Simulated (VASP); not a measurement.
MgTe (wurtzite): the formation energy from VASP (plane waves, PAW) at several levels of theory. The references are the elements' solids at the same level; no temperature or zero-point terms are added.   Spin-orbit coupling is left out.

```tsv
level	formation energy (eV/atom)	error against measurement (eV/atom)
LDA	-0.850	+0.23
PBE	-0.878	+0.20
PBEsol	-0.825	+0.25
```

Measured: -1.080 eV/atom at 298 K (as given by Yubo Zhang et al., npj Computational Materials (2018), doi:10.1038/s41524-018-0065-z).

The cell of the LDA run:

```xyz
4
Lattice="2.2542 -3.9044 0.0000 2.2542 3.9044 0.0000 0.0000 0.0000 7.3343" Properties=species:S:1:pos:R:3 pbc="T T T"
Mg     2.2542    -1.3015     3.6660
Mg     2.2542     1.3015     7.3331
Te     2.2542    -1.3015     6.4260
Te     2.2542     1.3015     2.7589
```

Only levels that ran to the end are used. Left out are those held back, those with too coarse a band path, GW runs whose mesh misses a band edge, hybrids' fits of cells that aren't cubic and levels without matching references; a question may draw on a part of the rest.
